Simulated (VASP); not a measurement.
# Ca3GeN (P4mm) in VASP: further runs

Runs on Ca3GeN. Level: PBEsol. Tasks: single point.

Program: VASP 6.6.1. These are calculated values, not measurements. Logs are shortened: lines on timing, memory, paths and dates and some standing lists are left out, and cuts for length are marked.

### Step 1. The cell of the first run

It takes space group P4mm (No. 99, tetragonal). The conventional cell has a = 4.757 Å, b = 4.757 Å, c = 4.757 Å, α = 90.00°, β = 90.00°, γ = 90.00°. Ca (site symmetry 4mm) has 2 N at 2.32 to 2.44 Å within 3.1 Å. Ca (site symmetry 2mm) has 2 N at 2.38 Å within 3.1 Å. Ge (site symmetry 4mm) has 12 Ca at 3.36 Å and 8 N at 4.08 to 4.16 Å within 4.4 Å. N (site symmetry 4mm) has 6 Ca at 2.32 to 2.44 Å within 3.1 Å.

### Step 2. Single point, PBEsol (all N atoms moved +0.062 Å, as atom 5 along Cartesian [1 0 0])

File INCAR:

```
SYSTEM = Ca3GeN
PREC = Accurate ; ENCUT = 520
EDIFF = 1E-6 ; ISMEAR = 0
SIGMA = 0.15 ; LREAL = .FALSE.
LASPH = .TRUE. ; NELM = 80
ALGO = Normal ; ISIF = 2
LWAVE = .FALSE. ; LCHARG = .FALSE.
GGA = PS ; NBANDS = 32
```

File KPOINTS:

```
regular mesh
0
G
  10 10 10
  0 0 0
```

File POSCAR:

```
Ca3GeN
1.0
    4.7573000000      0.0000000000      0.0000000000
    0.0000000000      4.7573000000      0.0000000000
    0.0000000000      0.0000000000      4.7573000000
Ca Ge N
3 1 1
Direct
    0.0000000000      0.5000000000      0.5000000000
    0.5000000000      0.0000000000      0.5000000000
    0.5000000000      0.5000000000      0.0000000000
    0.0000000000      0.0000000000      0.0000000000
    0.5131377042      0.5000000000      0.5000000000
```

Potentials or basis: VASP PAW PBE potentials, release 64 (Ca_sv, Ge_d, N).

On the command line:

```console
$ cat potpaw_PBE.64/Ca_sv/POTCAR potpaw_PBE.64/Ge_d/POTCAR potpaw_PBE.64/N/POTCAR > POTCAR
$ mpirun -np 1 vasp_std > vasp.out
```

OUTCAR:

```text
SYSTEM = Ca3GeN
   PREC = Accurate
   ENCUT = 520
   EDIFF = 1E-6
   ISMEAR = 0
   LREAL = .FALSE.
   LASPH = .TRUE.
   NELM = 80
   ISIF = 2
   GGA = PS

 ion  position               nearest neighbor table
   1  0.000  0.500  0.500-   5 2.32   5 2.44
   2  0.500  0.000  0.500-   5 2.38   5 2.38
   3  0.500  0.500  0.000-   5 2.38   5 2.38
   4  0.000  0.000  0.000-
   5  0.513  0.500  0.500-   1 2.32   2 2.38   3 2.38   3 2.38   2 2.38   1 2.44

  LATTYP: Found a simple cubic cell.
 ALAT       =     4.7573000000

  Lattice vectors:

 A1 = (   4.7573000000,   0.0000000000,   0.0000000000)
 A2 = (   0.0000000000,   4.7573000000,   0.0000000000)
 A3 = (   0.0000000000,   0.0000000000,   4.7573000000)

Analysis of symmetry for initial positions (statically):
=====================================================================
 Subroutine PRICEL returns:
 Original cell was already a primitive cell.

 Routine SETGRP: Setting up the symmetry group for a
 simple cubic supercell.

 Subroutine GETGRP returns: Found  8 space group operations
 (whereof  8 operations were pure point group operations)
 out of a pool of 48 trial point group operations.

The static configuration has the point symmetry C_4v.

Analysis of symmetry for dynamics (positions and initial velocities):
=====================================================================
 Subroutine PRICEL returns:
 Original cell was already a primitive cell.

 Routine SETGRP: Setting up the symmetry group for a
 simple cubic supercell.

 Subroutine GETGRP returns: Found  8 space group operations
 (whereof  8 operations were pure point group operations)
 out of a pool of 48 trial point group operations.

The dynamic configuration has the point symmetry C_4v.

 Subroutine INISYM returns: Found  8 space group operations
 (whereof  8 operations are pure point group operations),
 and found     1 'primitive' translations

----------------------------------------------------------------------------------------

                                     Primitive cell

  volume of cell :     107.6668

  direct lattice vectors                    reciprocal lattice vectors
     4.757300000  0.000000000  0.000000000     0.210203267  0.000000000  0.000000000
     0.000000000  4.757300000  0.000000000     0.000000000  0.210203267  0.000000000
     0.000000000  0.000000000  4.757300000     0.000000000  0.000000000  0.210203267

  length of vectors
     4.757300000  4.757300000  4.757300000     0.210203267  0.210203267  0.210203267

  position of ions in fractional coordinates (direct lattice)
     0.000000000  0.500000000  0.500000000
     0.500000000  0.000000000  0.500000000
     0.500000000  0.500000000  0.000000000
     0.000000000  0.000000000  0.000000000
     0.513137704  0.500000000  0.500000000

  ion indices of the primitive-cell ions
   primitive index   ion index
                 1           1
                 2           2
                 3           3
                 4           4
                 5           5

----------------------------------------------------------------------------------------

 KPOINTS: regular mesh

Automatic generation of k-mesh.
 Grid dimensions read from file:
 generate k-points for:   10   10   10

 Generating k-lattice:

  Cartesian coordinates                     Fractional coordinates (reciprocal lattice)
     0.021020327  0.000000000  0.000000000     0.100000000  0.000000000  0.000000000
     0.000000000  0.021020327  0.000000000     0.000000000  0.100000000  0.000000000
     0.000000000  0.000000000  0.021020327     0.000000000  0.000000000  0.100000000

  Length of vectors
     0.021020327  0.021020327  0.021020327

  Shift w.r.t. Gamma in fractional coordinates (k-lattice)
     0.000000000  0.000000000  0.000000000

 Subroutine IBZKPT returns following result:
 ===========================================

 Found    126 irreducible k-points:

 Following reciprocal coordinates:
            Coordinates               Weight
  0.000000  0.000000  0.000000      1.000000
  0.100000  0.000000  0.000000      2.000000
  0.000000  0.100000  0.000000      4.000000
  0.200000  0.000000  0.000000      2.000000
  0.000000  0.200000  0.000000      4.000000
  0.300000  0.000000  0.000000      2.000000
[... 16 lines left out ...]
  0.500000  0.100000  0.000000      4.000000
  0.000000  0.500000  0.100000      4.000000
 [... further k-points ...]
   k-points           NKPTS =    126   k-points in BZ     NKDIM =    126   number of bands    NBANDS=     32
   number of dos      NEDOS =    301   number of ions     NIONS =      5
   total plane-waves  NPLWV =  46656
   dimension x,y,z NGX =    36 NGY =   36 NGZ =   36
   dimension x,y,z NGXF=    72 NGYF=   72 NGZF=   72
   ions per type =               3   1   1
   NGX,Y,Z   is equivalent  to a cutoff of  12.58, 12.58, 12.58 a.u.
   NGXF,Y,Z  is equivalent  to a cutoff of  25.16, 25.16, 25.16 a.u.
 SYSTEM =  Ca3GeN
   PREC   = accura    normal or accurate (medium, high low for compatibility)
   ISTART =      0    job   : 0-new  1-cont  2-samecut
   ICHARG =      2    charge: 1-file 2-atom 10-const
   ISPIN  =      1    spin polarized calculation?
   LNONCOLLINEAR =      F non collinear calculations
   LSORBIT =      F    spin-orbit coupling
   LASPH  =      T    aspherical Exc in radial PAW
   ENCUT  =  520.0 eV  38.22 Ry    6.18 a.u.   8.85  8.85  8.85*2*pi/ulx,y,z
   NELM   =     80;   NELMIN=  2; NELMDL= -5     # of ELM steps
   EDIFF  = 0.1E-05   stopping-criterion for ELM
   LREAL  =      F    real-space projection
   EDIFFG = 0.1E-04   stopping-criterion for IOM
   NSW    =      0    number of steps for IOM
   IBRION =     -1    ionic relax: 0-MD 1-quasi-New 2-CG
   NFREE  =      0    steps in history (QN), initial steepest desc. (CG)
   ISIF   =      2    stress and relaxation
   ISYM   =      2    0-nonsym 1-usesym 2-fastsym
   POTIM  = 0.5000    time-step for ionic-motion
   TEBEG  =    0.0;   TEEND  =   0.0 temperature during run
   PSTRESS=    0.0 pullay stress
   NELECT =      49.0000    total number of electrons
   NUPDOWN=      -1.0000    fix difference up-down
   EMIN   =  10.00;   EMAX   =-10.00  energy-range for DOS
   EFERMI =   0.00;   METHOD = LEGACY
   ISMEAR =     0;   SIGMA  =   0.15  broadening in eV -4-tet -1-fermi 0-gaus
   EFERMI_NEDOS =   21; number of points for ismear=-14 and -15
   IALGO  =     38    algorithm
   IMIX   =      4    mixing-type and parameters
     AMIX     =   0.40;   BMIX     =  1.00
     AMIX_MAG =   1.60;   BMIX_MAG =  1.00
  volume/ion in A,a.u.               =      21.53       145.31
  Fermi-wavevector in a.u.,A,eV,Ry     =   1.259253  2.379643 21.575004  1.585718
  Thomas-Fermi vector in A             =   2.392822
   LORBIT       =      0    0 simple, 1 ext, 2 COOP (PROOUT), +10 PAW based schemes
   GGA     = PS    functional components
   LHFCALC =     F    Hartree Fock is set to
   AEXX    =    0.0000 exact exchange contribution
   IVDW    =     0    specifies the selected vdW correction
   LEPSILON=     F    determine dielectric tensor
   LRPA    =     F    only Hartree local field effects (RPA)
 non-spin polarized calculation
 Gauss-broadening in eV      SIGMA  =   0.15
  energy-cutoff  :      520.00
  volume of cell :      107.67
 maximum number of plane-waves:      2945
 NGX is ok and might be reduce to    36
   NGX = 17   NGY = 17   NGZ = 17

 number of electron      48.9999991 magnetization

 Free energy of the ion-electron system (eV)
  ---------------------------------------------------
  ext. energy  EPLUGINS =         0.00000000
  ---------------------------------------------------
  free energy    TOTEN  =       -23.92710010 eV

  energy without entropy =      -23.88280658  energy(sigma->0) =      -23.90495334

 E-fermi :   3.1204     XC(G=0):  -9.8091

 val. band max:        3.1178970043   @ k =   0.2000   0.2000   0.0000
 cond. band min:       3.1224870058   @ k =   0.2000   0.1000   0.3000
 fundamental gap:      0.0045900014
 Fermi energy:         3.1203861536

 k-point     1 :       0.0000    0.0000    0.0000
  band No.  band energies     occupation
      1     -36.3801      2.00000
      2     -36.2799      2.00000
      3     -36.2675      2.00000
      4     -19.9860      2.00000
      5     -19.9859      2.00000
      6     -19.9859      2.00000
[... 24 lines left out ...]
     31       5.6413      0.00000
     32       8.2129      0.00000

 k-point     2 :       0.1000    0.0000    0.0000
  band No.  band energies     occupation
      1     -36.3779      2.00000
      2     -36.2798      2.00000
      3     -36.2696      2.00000
      4     -19.9861      2.00000
      5     -19.9861      2.00000
      6     -19.9860      2.00000
[... 24 lines left out ...]
     31       6.0893      0.00000
     32       8.1352      0.00000

 k-point     3 :       0.0000    0.1000    0.0000
  band No.  band energies     occupation
      1     -36.3777      2.00000
      2     -36.2816      2.00000
      3     -36.2680      2.00000
      4     -19.9861      2.00000
      5     -19.9861      2.00000
      6     -19.9859      2.00000
[... 24 lines left out ...]
     31       6.0939      0.00000
     32       8.1285      0.00000

 k-point     4 :       0.2000    0.0000    0.0000
  band No.  band energies     occupation
      1     -36.3718      2.00000
      2     -36.2798      2.00000
      3     -36.2755      2.00000
      4     -19.9864      2.00000
      5     -19.9864      2.00000
      6     -19.9860      2.00000
[... 654 lines left out ...]
     31       7.6241      0.00000
     32       7.7808      0.00000

 k-point    23 :       0.5000    0.1000    0.0000
  band No.  band energies     occupation
      1     -36.3482      2.00000
      2     -36.2969      2.00000
      3     -36.2812      2.00000
      4     -19.9873      2.00000
      5     -19.9872      2.00000
      6     -19.9861      2.00000
[... 24 lines left out ...]
     31       7.8771      0.00000
     32       8.0187      0.00000

 k-point    24 :       0.0000    0.5000    0.1000
  band No.  band energies     occupation
      1     -36.3406      2.00000
      2     -36.3145      2.00000
      3     -36.2713      2.00000
      4     -19.9873      2.00000
      5     -19.9873      2.00000
      6     -19.9860      2.00000
[... 24 lines left out ...]
     31       7.9324      0.00000
     32       7.9645      0.00000

 [... further k-points ...]

------------------------ aborting loop because EDIFF is reached ----------------------------------------

  FORCE on cell =-STRESS in cart. coord.  units (eV):
  Direction    XX          YY          ZZ          XY          YZ          ZX
  --------------------------------------------------------------------------------------
  -------------------------------------------------------------------------------------
  Total        0.2040935      0.0623034      0.0623034      0.0000000      0.0000000      0.0000000
  in kB        3.0370940      0.9271302      0.9271302      0.0000000      0.0000000      0.0000000
  external PRESSURE =       1.6304515 kB  Pullay stress =       0.0000000 kB

 VOLUME and BASIS-vectors are now :
 -----------------------------------------------------------------------------
  energy-cutoff  :      520.00
  volume of cell :      107.67
      direct lattice vectors                 reciprocal lattice vectors
     4.757300000  0.000000000  0.000000000     0.210203267  0.000000000  0.000000000
     0.000000000  4.757300000  0.000000000     0.000000000  0.210203267  0.000000000
     0.000000000  0.000000000  4.757300000     0.000000000  0.000000000  0.210203267

 POSITION                                       TOTAL-FORCE (eV/Angst)
 -----------------------------------------------------------------------------------
      0.00000      2.37865      2.37865         0.187504      0.000000     -0.000000
      2.37865      0.00000      2.37865         0.062753     -0.000000     -0.000000
      2.37865      2.37865      0.00000         0.062753      0.000000     -0.000000
      0.00000      0.00000      0.00000         0.028815      0.000000     -0.000000
      2.44115      2.37865      2.37865        -0.341824      0.000000      0.000000
 -----------------------------------------------------------------------------------
    total drift:                               -0.000072      0.000000      0.000000

  FREE ENERGIE OF THE ION-ELECTRON SYSTEM (eV)
  ---------------------------------------------------
  free  energy   TOTEN  =       -23.9271001045 eV

  energy  without entropy=      -23.8828065757  energy(sigma->0) =      -23.90495334
```

It took 2.5 min on 1 thread of Intel Xeon 6975P-C (Granite Rapids), shared host; peak memory 0.49 GiB.

Results:

```yaml
Free_energy: -23.9271 eV
Pressure: 0.2 GPa
Largest_force: 0.342 eV/Å
Band_gap_on_the_k_mesh: zero (an odd number of electrons rules out a gap without spin polarisation)
```

Forces on the atoms (eV/Å):
```
Ca   0.188  0.000  0.000
Ca   0.063  0.000  0.000
Ca   0.063  0.000  0.000
Ge   0.029  0.000  0.000
N   -0.342  0.000  0.000
```

Stress tensor (GPa, compression positive):
```
0.30 0.00 0.00
0.00 0.09 0.00
0.00 0.00 0.09
```

Caveat: the cell differs from its parent crystal (all N atoms moved +0.062 Å, as atom 5 along Cartesian [1 0 0]); the PAW data sets were made with another functional, which shifts forces and pressure a little.

### Step 3. Single point, PBEsol (all N atoms moved +0.125 Å, as atom 5 along Cartesian [1 0 0])

Edit INCAR of step 2 so:

```diff
@@ -4,3 +4,3 @@
 SIGMA = 0.15 ; LREAL = .FALSE.
-LASPH = .TRUE. ; NELM = 80
+LASPH = .TRUE. ; NELM = 100
 ALGO = Normal ; ISIF = 2
```

File KPOINTS:

```
Automatic mesh
0
G
  10 10 10
  0 0 0
```

Edit POSCAR of step 2 so:

```diff
@@ -12,2 +12,2 @@
     0.0000000000      0.0000000000      0.0000000000
-    0.5131377042      0.5000000000      0.5000000000
+    0.5262754083      0.5000000000      0.5000000000
```

Potentials or basis: VASP PAW PBE potentials, release 64 (Ca_sv, Ge_d, N).

On the command line:

```console
$ cat potpaw_PBE.64/Ca_sv/POTCAR potpaw_PBE.64/Ge_d/POTCAR potpaw_PBE.64/N/POTCAR > POTCAR
$ mpirun -np 1 vasp_std > vasp.out
```

OUTCAR:

```text
SYSTEM = Ca3GeN
   PREC = Accurate
   ENCUT = 520
   EDIFF = 1E-6
   ISMEAR = 0
   LREAL = .FALSE.
   LASPH = .TRUE.
   NELM = 100
   ISIF = 2
   GGA = PS

 ion  position               nearest neighbor table
   1  0.000  0.500  0.500-   5 2.25
   2  0.500  0.000  0.500-   5 2.38   5 2.38
   3  0.500  0.500  0.000-   5 2.38   5 2.38
   4  0.000  0.000  0.000-
   5  0.526  0.500  0.500-   1 2.25   2 2.38   3 2.38   3 2.38   2 2.38

[... 1042 lines left out ...]
  Direction    XX          YY          ZZ          XY          YZ          ZX
  --------------------------------------------------------------------------------------
  -------------------------------------------------------------------------------------
  Total        0.5622485     -0.0049273     -0.0049273      0.0000000      0.0000000      0.0000000
  in kB        8.3667591     -0.0733228     -0.0733228      0.0000000      0.0000000      0.0000000
  external PRESSURE =       2.7400378 kB  Pullay stress =       0.0000000 kB

 VOLUME and BASIS-vectors are now :
 -----------------------------------------------------------------------------
  energy-cutoff  :      520.00
  volume of cell :      107.67
      direct lattice vectors                 reciprocal lattice vectors
     4.757300000  0.000000000  0.000000000     0.210203267  0.000000000  0.000000000
     0.000000000  4.757300000  0.000000000     0.000000000  0.210203267  0.000000000
     0.000000000  0.000000000  4.757300000     0.000000000  0.000000000  0.210203267

 POSITION                                       TOTAL-FORCE (eV/Angst)
 -----------------------------------------------------------------------------------
      0.00000      2.37865      2.37865         0.408402      0.000000     -0.000000
      2.37865      0.00000      2.37865         0.126145      0.000000     -0.000000
      2.37865      2.37865      0.00000         0.126145      0.000000     -0.000000
      0.00000      0.00000      0.00000         0.058522      0.000000     -0.000000
      2.50365      2.37865      2.37865        -0.719213     -0.000000      0.000000
 -----------------------------------------------------------------------------------
    total drift:                               -0.000031      0.000000      0.000000

  FREE ENERGIE OF THE ION-ELECTRON SYSTEM (eV)
  ---------------------------------------------------
  free  energy   TOTEN  =       -23.8942221262 eV

  energy  without entropy=      -23.8500574441  energy(sigma->0) =      -23.87213979
```

It took 14 min on 1 thread of Oxide Virtual Turin-like, shared host; peak memory 0.46 GiB.

Results:

```yaml
Free_energy: -23.8942 eV
Pressure: 0.3 GPa
Largest_force: 0.719 eV/Å
Band_gap_on_the_k_mesh: zero (an odd number of electrons rules out a gap without spin polarisation)
```

Forces on the atoms (eV/Å):
```
Ca   0.408  0.000  0.000
Ca   0.126  0.000  0.000
Ca   0.126  0.000  0.000
Ge   0.059  0.000  0.000
N   -0.719  0.000  0.000
```

Stress tensor (GPa, compression positive):
```
 0.84  0.00  0.00
 0.00 -0.01  0.00
 0.00  0.00 -0.01
```

Levels at points of the mesh, in eV from the Fermi level:
| k point | band 21 | band 22 | band 23 | band 24 | band 25 | band 26 | band 27 | band 28 | band 29 | band 30 |
| --- | --- | --- | --- | --- | --- | --- | --- | --- | --- | --- |
| (0.00, 0.00, 0.00) | -0.71 | -0.67 | 1.07 | 1.07 | 1.08 | 1.16 | 1.17 | 2.14 | 2.24 | 2.24 |
| (0.50, 0.00, 0.00) | -1.75 | -0.79 | -0.79 | 0.04 | 0.04 | 2.28 | 2.70 | 3.25 | 3.80 | 4.12 |
| (0.00, 0.50, 0.00) | -1.76 | -0.78 | -0.71 | 0.02 | 0.02 | 2.26 | 2.72 | 3.24 | 3.82 | 4.08 |
| (0.50, 0.50, 0.00) | -2.56 | -1.03 | -0.77 | -0.76 | -0.13 | 3.11 | 3.47 | 3.48 | 3.83 | 3.83 |
| (0.00, 0.50, 0.50) | -2.57 | -0.96 | -0.76 | -0.76 | -0.14 | 3.13 | 3.48 | 3.48 | 3.83 | 3.83 |
| (0.50, 0.50, 0.50) | -2.42 | -2.39 | -0.68 | -0.67 | -0.67 | 2.79 | 2.83 | 2.83 | 4.14 | 4.14 |

Caveat: the cell differs from its parent crystal (all N atoms moved +0.125 Å, as atom 5 along Cartesian [1 0 0]); the PAW data sets were made with another functional, which shifts forces and pressure a little.
